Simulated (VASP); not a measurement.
**SrO: thermal expansion**

Wanted: volume, bulk modulus and heat capacity of SrO against temperature. The start is a cell from a database of measured crystal structures.

Main program and level: VASP 6.6.1; PBEsol; plane waves and PAW (Sr_sv, O).

Most raw output is cut from this account.

The database entry behind the starting cell differs from later determinations by our own check (about 0.5 % short), so it need not match the best structure at ambient conditions.

### 1. The starting structure

Symmetry: Fm-3m, No. 225, cubic system. Conventional cell: a = 5.133 Å, b = 5.133 Å, c = 5.133 Å, α = 90.00°, β = 90.00°, γ = 90.00°. Nearest to Sr lie 6 O at 2.57 Å. Nearest to O lie 6 Sr at 2.57 Å. Farther neighbours and most contacts between anions are not listed.

### 2. Relaxation

The series of volumes is laid round the static minimum, so the cell is relaxed first.

INCAR reads:

```
SYSTEM = SrO
PREC = Accurate
ENCUT = 520
EDIFF = 1E-07
NELM = 100
ISMEAR = 0
SIGMA = 0.05
LREAL = .FALSE.
ALGO = Normal
GGA = PS
NBANDS = 14
LORBIT = 11
LWAVE = .FALSE.
LCHARG = .FALSE.
KPAR = 12
IBRION = 2
NSW = 50
ISIF = 3
EDIFFG = -0.003
```

POSCAR reads:

```
SrO
1.0
    0.0000000000      2.5663000000      2.5663000000
    2.5663000000      0.0000000000      2.5663000000
    2.5663000000      2.5663000000      0.0000000000
Sr O
1 1
Direct
    0.5000000000      0.5000000000      0.5000000000
    0.0000000000      0.0000000000      0.0000000000
```

KPOINTS reads:

```
Automatic mesh
0
Gamma
11 11 11
0 0 0
```

The projector-augmented-wave data sets are Sr_sv and O (PBE family, release 64).

Run with:

```sh
$ mpirun -np 12 vasp_std
```

It took 6.8 s on 12 MPI ranks of AMD EPYC 9R45, shared host; peak memory 2 GiB.

The gap is read on the k-mesh alone, so it is an upper bound where the band edges lie off the mesh. The PAW data sets were made with PBE, which is usual practice but a small mismatch for other functionals. The run keeps the 48 symmetry operations of its start, so it cannot find a distortion of lower symmetry.

Little changed from the start: no atom moved by 0.005 Å and no cell edge by 0.1 %.

This step gave:

| Item | Value |
| --- | --- |
| SCF cycles | 29 |
| electrons | 16 |
| bands | 14 |
| irreducible k-points | 56 |
| symmetry operations | 48 |
| free energy (TOTEN) | -12.64 eV |
| Fermi energy | 1.708 eV |
| pressure | -5.34e-4 GPa |
| metallic | no |
| valence top at k | 0, 0, 0 |
| conduction bottom at k | 0.4545, 0.4545, 0 |
| least direct gap at k | 0.4545, 0.4545, 0 |
| gap on the k-mesh | 3.191 eV |
| least direct gap on the k-mesh | 3.281 eV |

### 3. Second relaxation

A second run rebuilds the plane-wave basis for the relaxed cell; where the first run showed a metal, it also takes Methfessel-Paxton smearing.

INCAR is that of step 2.

POSCAR reads:

```
SrO
1.0
    0.0000000000      2.5669428358      2.5669428358
    2.5669428358      0.0000000000      2.5669428358
    2.5669428358      2.5669428358      0.0000000000
Sr O
1 1
Direct
    0.5000000000      0.5000000000      0.5000000000
    0.0000000000      0.0000000000      0.0000000000
```

KPOINTS is that of step 2.

Run with:

```sh
$ mpirun -np 12 vasp_std
```

Elapsed: 3.4 s, on 12 MPI ranks; peak memory 1.9 GiB; 29 s of CPU time.

Little changed from the start: no atom moved by 0.005 Å and no cell edge by 0.1 %.

This step gave:

```
SCF cycles : 15
pressure   : -4.10e-4 GPa
```

### 4. Static energy at fixed volume, volume scale 1

Each volume needs its static energy, with shape and atoms relaxed at that volume.

INCAR, as its differences from that of step 3:

```diff
@@ -3,3 +3,3 @@
 ENCUT = 520
-EDIFF = 1E-07
+EDIFF = 1E-08
 NELM = 100
@@ -16,4 +16,4 @@
 IBRION = 2
-NSW = 50
-ISIF = 3
-EDIFFG = -0.003
+NSW = 30
+ISIF = 4
+EDIFFG = -0.002
```

POSCAR is that of step 3.

KPOINTS is that of step 3.

Run with:

```sh
$ mpirun -np 12 vasp_std
```

Run time: 3.8 s. Hardware: 12 MPI ranks; peak memory 1.9 GiB.

Little changed from the start: no atom moved by 0.005 Å and no cell edge by 0.1 %.

Numbers from this step:

* SCF cycles: 17
* pressure: -4.36e-6 GPa

### 5. Force constants in the supercell, volume scale 1

System of this step: SrO. The cell holds 54 atoms: 27 Sr and 27 O. Cell: a = 10.891 Å, b = 10.891 Å, c = 10.891 Å, α = 60.0°, β = 60.0°, γ = 60.0°. It derives from SrO, repeated 3×3×3.

Small displacements in a supercell give the force constants. They are interpolated to a mesh of wave vectors without the zone centre, which gives the lowest and highest frequency on that mesh and the vibrational free energy at this volume.

INCAR reads:

```
SYSTEM = SrO
PREC = Accurate
ENCUT = 520
EDIFF = 1E-07
NELM = 100
ISMEAR = 0
SIGMA = 0.05
LREAL = .FALSE.
ALGO = Normal
GGA = PS
NBANDS = 264
LWAVE = .FALSE.
LCHARG = .FALSE.
KPAR = 4
IBRION = 6
NSW = 1
NFREE = 2
POTIM = 0.015
ISIF = 0
ADDGRID = .TRUE.
```

POSCAR reads:

```
SrO
1.0
    0.0000000000      7.7008285074      7.7008285074
    7.7008285074      0.0000000000      7.7008285074
    7.7008285074      7.7008285074      0.0000000000
Sr O
27 27
Direct
    0.1666666667      0.1666666667      0.1666666667
    0.1666666667      0.1666666667      0.5000000000
    0.1666666667      0.1666666667      0.8333333333
    0.1666666667      0.5000000000      0.1666666667
    0.1666666667      0.5000000000      0.5000000000
    0.1666666667      0.5000000000      0.8333333333
    0.1666666667      0.8333333333      0.1666666667
    0.1666666667      0.8333333333      0.5000000000
    0.1666666667      0.8333333333      0.8333333333
    0.5000000000      0.1666666667      0.1666666667
    0.5000000000      0.1666666667      0.5000000000
    0.5000000000      0.1666666667      0.8333333333
    0.5000000000      0.5000000000      0.1666666667
    0.5000000000      0.5000000000      0.5000000000
    0.5000000000      0.5000000000      0.8333333333
    0.5000000000      0.8333333333      0.1666666667
    0.5000000000      0.8333333333      0.5000000000
    0.5000000000      0.8333333333      0.8333333333
    0.8333333333      0.1666666667      0.1666666667
    0.8333333333      0.1666666667      0.5000000000
    0.8333333333      0.1666666667      0.8333333333
    0.8333333333      0.5000000000      0.1666666667
    0.8333333333      0.5000000000      0.5000000000
    0.8333333333      0.5000000000      0.8333333333
    0.8333333333      0.8333333333      0.1666666667
    0.8333333333      0.8333333333      0.5000000000
    0.8333333333      0.8333333333      0.8333333333
    0.0000000000      0.0000000000      0.0000000000
    0.0000000000      0.0000000000      0.3333333333
    0.0000000000      0.0000000000      0.6666666667
    0.0000000000      0.3333333333      0.0000000000
    0.0000000000      0.3333333333      0.3333333333
    0.0000000000      0.3333333333      0.6666666667
    0.0000000000      0.6666666667      0.0000000000
    0.0000000000      0.6666666667      0.3333333333
    0.0000000000      0.6666666667      0.6666666667
    0.3333333333      0.0000000000      0.0000000000
    0.3333333333      0.0000000000      0.3333333333
    0.3333333333      0.0000000000      0.6666666667
    0.3333333333      0.3333333333      0.0000000000
    0.3333333333      0.3333333333      0.3333333333
    0.3333333333      0.3333333333      0.6666666667
    0.3333333333      0.6666666667      0.0000000000
    0.3333333333      0.6666666667      0.3333333333
    0.3333333333      0.6666666667      0.6666666667
    0.6666666667      0.0000000000      0.0000000000
    0.6666666667      0.0000000000      0.3333333333
    0.6666666667      0.0000000000      0.6666666667
    0.6666666667      0.3333333333      0.0000000000
    0.6666666667      0.3333333333      0.3333333333
    0.6666666667      0.3333333333      0.6666666667
    0.6666666667      0.6666666667      0.0000000000
    0.6666666667      0.6666666667      0.3333333333
    0.6666666667      0.6666666667      0.6666666667
```

KPOINTS reads:

```
Automatic mesh
0
Gamma
2 2 2
0 0 0
```

Run with:

```sh
$ mpirun -np 12 vasp_std
```

The job ended after 15 min (12 MPI ranks; peak memory 17 GiB; 2.5 h of CPU time).

The last energy, forces, stress and levels in OUTCAR belong to the last displaced cell, not to the cell of POSCAR.

This step gave:

* electrons: 432
* bands: 264
* irreducible k-points: 3
* lowest frequency: 8.838 cm⁻¹
* highest frequency: 468.6 cm⁻¹
* zero point energy: 40.43 meV/atom
* free energy 300: -0.9454 meV/atom

Table of vibrational free energy by temperature:

```
temperature (K)  vibrational free energy (meV/atom)
              0                                40.4
             40                                40.3
             80                                39.1
            120                                35.9
            160                                30.7
            200                                23.6
            240                                14.9
            280                                4.67
            320                               -6.87
            360                               -19.6
            400                               -33.4
            440                               -48.2
            480                               -63.8
            520                               -80.3
            560                               -97.6
            600                                -116
            640                                -134
            680                                -153
            720                                -173
            760                                -194
            800                                -215
            840                                -236
            880                                -258
            920                                -281
            960                                -304
           1000                                -327
           1040                                -351
           1080                                -375
           1120                                -399
           1160                                -424
           1200                                -449
           1240                                -475
```

### 6. Static energy at fixed volume, volume scale 1.02

System of this step: SrO. Symmetry: Fm-3m, No. 225, cubic system. The conventional cell has a = 5.168 Å, b = 5.168 Å, c = 5.168 Å, α = 90.00°, β = 90.00°, γ = 90.00°. Nearest to Sr lie 6 O at 2.58 Å. Nearest to O lie 6 Sr at 2.58 Å. Farther neighbours and most contacts between anions are not listed.

INCAR reads:

```
SYSTEM = SrO
PREC = Accurate
ENCUT = 520
EDIFF = 1E-08
NELM = 100
ISMEAR = 0
SIGMA = 0.05
LREAL = .FALSE.
ALGO = Normal
GGA = PS
NBANDS = 14
LORBIT = 11
LWAVE = .FALSE.
LCHARG = .FALSE.
KPAR = 12
IBRION = 2
NSW = 30
ISIF = 4
EDIFFG = -0.002
```

POSCAR reads:

```
SrO
1.0
    0.0000000000      2.5839429527      2.5839429527
    2.5839429527      0.0000000000      2.5839429527
    2.5839429527      2.5839429527      0.0000000000
Sr O
1 1
Direct
    0.5000000000      0.5000000000      0.5000000000
    0.0000000000      0.0000000000      0.0000000000
```

KPOINTS reads:

```
Automatic mesh
0
Gamma
11 11 11
0 0 0
```

Run with:

```sh
$ mpirun -np 12 vasp_std
```

Elapsed: 3.8 s, on 12 MPI ranks; peak memory 1.8 GiB.

Little changed from the start: no atom moved by 0.005 Å and no cell edge by 0.1 %.

### 7. Force constants in the supercell, volume scale 1.02

System of this step: SrO. The cell holds 54 atoms: 27 Sr and 27 O. Cell: a = 10.963 Å, b = 10.963 Å, c = 10.963 Å, α = 60.0°, β = 60.0°, γ = 60.0°. It derives from SrO, repeated 3×3×3.

INCAR reads:

```
SYSTEM = SrO
PREC = Accurate
ENCUT = 520
EDIFF = 1E-07
NELM = 100
ISMEAR = 0
SIGMA = 0.05
LREAL = .FALSE.
ALGO = Normal
GGA = PS
NBANDS = 264
LWAVE = .FALSE.
LCHARG = .FALSE.
KPAR = 4
IBRION = 6
NSW = 1
NFREE = 2
POTIM = 0.015
ISIF = 0
ADDGRID = .TRUE.
```

POSCAR reads:

```
SrO
1.0
    0.0000000000      7.7518288581      7.7518288581
    7.7518288581      0.0000000000      7.7518288581
    7.7518288581      7.7518288581      0.0000000000
Sr O
27 27
Direct
    0.1666666667      0.1666666667      0.1666666667
    0.1666666667      0.1666666667      0.5000000000
    0.1666666667      0.1666666667      0.8333333333
    0.1666666667      0.5000000000      0.1666666667
    0.1666666667      0.5000000000      0.5000000000
    0.1666666667      0.5000000000      0.8333333333
    0.1666666667      0.8333333333      0.1666666667
    0.1666666667      0.8333333333      0.5000000000
    0.1666666667      0.8333333333      0.8333333333
    0.5000000000      0.1666666667      0.1666666667
    0.5000000000      0.1666666667      0.5000000000
    0.5000000000      0.1666666667      0.8333333333
    0.5000000000      0.5000000000      0.1666666667
    0.5000000000      0.5000000000      0.5000000000
    0.5000000000      0.5000000000      0.8333333333
    0.5000000000      0.8333333333      0.1666666667
    0.5000000000      0.8333333333      0.5000000000
    0.5000000000      0.8333333333      0.8333333333
    0.8333333333      0.1666666667      0.1666666667
    0.8333333333      0.1666666667      0.5000000000
    0.8333333333      0.1666666667      0.8333333333
    0.8333333333      0.5000000000      0.1666666667
    0.8333333333      0.5000000000      0.5000000000
    0.8333333333      0.5000000000      0.8333333333
    0.8333333333      0.8333333333      0.1666666667
    0.8333333333      0.8333333333      0.5000000000
    0.8333333333      0.8333333333      0.8333333333
    0.0000000000      0.0000000000      0.0000000000
    0.0000000000      0.0000000000      0.3333333333
    0.0000000000      0.0000000000      0.6666666667
    0.0000000000      0.3333333333      0.0000000000
    0.0000000000      0.3333333333      0.3333333333
    0.0000000000      0.3333333333      0.6666666667
    0.0000000000      0.6666666667      0.0000000000
    0.0000000000      0.6666666667      0.3333333333
    0.0000000000      0.6666666667      0.6666666667
    0.3333333333      0.0000000000      0.0000000000
    0.3333333333      0.0000000000      0.3333333333
    0.3333333333      0.0000000000      0.6666666667
    0.3333333333      0.3333333333      0.0000000000
    0.3333333333      0.3333333333      0.3333333333
    0.3333333333      0.3333333333      0.6666666667
    0.3333333333      0.6666666667      0.0000000000
    0.3333333333      0.6666666667      0.3333333333
    0.3333333333      0.6666666667      0.6666666667
    0.6666666667      0.0000000000      0.0000000000
    0.6666666667      0.0000000000      0.3333333333
    0.6666666667      0.0000000000      0.6666666667
    0.6666666667      0.3333333333      0.0000000000
    0.6666666667      0.3333333333      0.3333333333
    0.6666666667      0.3333333333      0.6666666667
    0.6666666667      0.6666666667      0.0000000000
    0.6666666667      0.6666666667      0.3333333333
    0.6666666667      0.6666666667      0.6666666667
```

KPOINTS reads:

```
Automatic mesh
0
Gamma
2 2 2
0 0 0
```

Run with:

```sh
$ mpirun -np 12 vasp_std
```

The job ended after 15 min (12 MPI ranks; peak memory 16 GiB; 2.5 h of CPU time).

### 8. Static energy at fixed volume, volume scale 1.04

System of this step: SrO. It takes space group Fm-3m (No. 225, cubic). The conventional cell has a = 5.201 Å, b = 5.201 Å, c = 5.201 Å, α = 90.00°, β = 90.00°, γ = 90.00°. Sr has 6 O at 2.60 Å nearest. Nearest to O lie 6 Sr at 2.60 Å. Farther neighbours and most contacts between anions are not listed.

INCAR reads:

```
SYSTEM = SrO
PREC = Accurate
ENCUT = 520
EDIFF = 1E-08
NELM = 100
ISMEAR = 0
SIGMA = 0.05
LREAL = .FALSE.
ALGO = Normal
GGA = PS
NBANDS = 14
LORBIT = 11
LWAVE = .FALSE.
LCHARG = .FALSE.
KPAR = 12
IBRION = 2
NSW = 30
ISIF = 4
EDIFFG = -0.002
```

POSCAR reads:

```
SrO
1.0
    0.0000000000      2.6007222732      2.6007222732
    2.6007222732      0.0000000000      2.6007222732
    2.6007222732      2.6007222732      0.0000000000
Sr O
1 1
Direct
    0.5000000000      0.5000000000      0.5000000000
    0.0000000000      0.0000000000      0.0000000000
```

KPOINTS reads:

```
Automatic mesh
0
Gamma
11 11 11
0 0 0
```

Run with:

```sh
$ mpirun -np 12 vasp_std
```

It took 4 s on 12 MPI ranks; peak memory 1.9 GiB; 34 s of CPU time.

Little changed from the start: no atom moved by 0.005 Å and no cell edge by 0.1 %.

### 9. Force constants in the supercell, volume scale 1.04

System of this step: SrO. The cell holds 54 atoms: 27 Sr and 27 O. Its edges and angles: a = 11.034 Å, b = 11.034 Å, c = 11.034 Å, α = 60.0°, β = 60.0°, γ = 60.0°. It derives from SrO, repeated 3×3×3.

INCAR reads:

```
SYSTEM = SrO
PREC = Accurate
ENCUT = 520
EDIFF = 1E-07
NELM = 100
ISMEAR = 0
SIGMA = 0.05
LREAL = .FALSE.
ALGO = Normal
GGA = PS
NBANDS = 264
LWAVE = .FALSE.
LCHARG = .FALSE.
KPAR = 4
IBRION = 6
NSW = 1
NFREE = 2
POTIM = 0.015
ISIF = 0
ADDGRID = .TRUE.
```

POSCAR reads:

```
SrO
1.0
    0.0000000000      7.8021668196      7.8021668196
    7.8021668196      0.0000000000      7.8021668196
    7.8021668196      7.8021668196      0.0000000000
Sr O
27 27
Direct
    0.1666666667      0.1666666667      0.1666666667
    0.1666666667      0.1666666667      0.5000000000
    0.1666666667      0.1666666667      0.8333333333
    0.1666666667      0.5000000000      0.1666666667
    0.1666666667      0.5000000000      0.5000000000
    0.1666666667      0.5000000000      0.8333333333
    0.1666666667      0.8333333333      0.1666666667
    0.1666666667      0.8333333333      0.5000000000
    0.1666666667      0.8333333333      0.8333333333
    0.5000000000      0.1666666667      0.1666666667
    0.5000000000      0.1666666667      0.5000000000
    0.5000000000      0.1666666667      0.8333333333
    0.5000000000      0.5000000000      0.1666666667
    0.5000000000      0.5000000000      0.5000000000
    0.5000000000      0.5000000000      0.8333333333
    0.5000000000      0.8333333333      0.1666666667
    0.5000000000      0.8333333333      0.5000000000
    0.5000000000      0.8333333333      0.8333333333
    0.8333333333      0.1666666667      0.1666666667
    0.8333333333      0.1666666667      0.5000000000
    0.8333333333      0.1666666667      0.8333333333
    0.8333333333      0.5000000000      0.1666666667
    0.8333333333      0.5000000000      0.5000000000
    0.8333333333      0.5000000000      0.8333333333
    0.8333333333      0.8333333333      0.1666666667
    0.8333333333      0.8333333333      0.5000000000
    0.8333333333      0.8333333333      0.8333333333
    0.0000000000      0.0000000000      0.0000000000
    0.0000000000      0.0000000000      0.3333333333
    0.0000000000      0.0000000000      0.6666666667
    0.0000000000      0.3333333333      0.0000000000
    0.0000000000      0.3333333333      0.3333333333
    0.0000000000      0.3333333333      0.6666666667
    0.0000000000      0.6666666667      0.0000000000
    0.0000000000      0.6666666667      0.3333333333
    0.0000000000      0.6666666667      0.6666666667
    0.3333333333      0.0000000000      0.0000000000
    0.3333333333      0.0000000000      0.3333333333
    0.3333333333      0.0000000000      0.6666666667
    0.3333333333      0.3333333333      0.0000000000
    0.3333333333      0.3333333333      0.3333333333
    0.3333333333      0.3333333333      0.6666666667
    0.3333333333      0.6666666667      0.0000000000
    0.3333333333      0.6666666667      0.3333333333
    0.3333333333      0.6666666667      0.6666666667
    0.6666666667      0.0000000000      0.0000000000
    0.6666666667      0.0000000000      0.3333333333
    0.6666666667      0.0000000000      0.6666666667
    0.6666666667      0.3333333333      0.0000000000
    0.6666666667      0.3333333333      0.3333333333
    0.6666666667      0.3333333333      0.6666666667
    0.6666666667      0.6666666667      0.0000000000
    0.6666666667      0.6666666667      0.3333333333
    0.6666666667      0.6666666667      0.6666666667
```

KPOINTS reads:

```
Automatic mesh
0
Gamma
2 2 2
0 0 0
```

Run with:

```sh
$ mpirun -np 12 vasp_std
```

The job ended after 16 min (12 MPI ranks; peak memory 16 GiB).

### 10. Static energy at fixed volume, volume scale 0.98

System of this step: SrO. Symmetry: Fm-3m, No. 225, cubic system. Conventional cell: a = 5.099 Å, b = 5.099 Å, c = 5.099 Å, α = 90.00°, β = 90.00°, γ = 90.00°. Nearest to Sr lie 6 O at 2.55 Å. O has 6 Sr at 2.55 Å nearest. Farther neighbours and most contacts between anions are not listed.

INCAR reads:

```
SYSTEM = SrO
PREC = Accurate
ENCUT = 520
EDIFF = 1E-08
NELM = 100
ISMEAR = 0
SIGMA = 0.05
LREAL = .FALSE.
ALGO = Normal
GGA = PS
NBANDS = 14
LORBIT = 11
LWAVE = .FALSE.
LCHARG = .FALSE.
KPAR = 12
IBRION = 2
NSW = 30
ISIF = 4
EDIFFG = -0.002
```

POSCAR reads:

```
SrO
1.0
    0.0000000000      2.5497145124      2.5497145124
    2.5497145124      0.0000000000      2.5497145124
    2.5497145124      2.5497145124      0.0000000000
Sr O
1 1
Direct
    0.5000000000      0.5000000000      0.5000000000
    0.0000000000      0.0000000000      0.0000000000
```

KPOINTS reads:

```
Automatic mesh
0
Gamma
11 11 11
0 0 0
```

Run with:

```sh
$ mpirun -np 12 vasp_std
```

It took 3.8 s on 12 MPI ranks; peak memory 1.9 GiB; 32 s of CPU time.

Little changed from the start: no atom moved by 0.005 Å and no cell edge by 0.1 %.

[end of part 1 of 3]

[Lines on the potential files, build, host, timing and source positions are cut from VASP's logs without a mark.]

[Logs are printed without paths, hosts, clocks, repeated set-up lines and the standing remarks that a program may print on its own settings, such as how far it seeks lower states.]

[Hosts, paths, dates, database ids (printed as entryN), source tags and the programs' standing remarks are cut or masked in the printed files.]

[In band tables of VASP the shares of atoms and orbitals are scaled to a sum of 1 inside the atoms' spheres.]
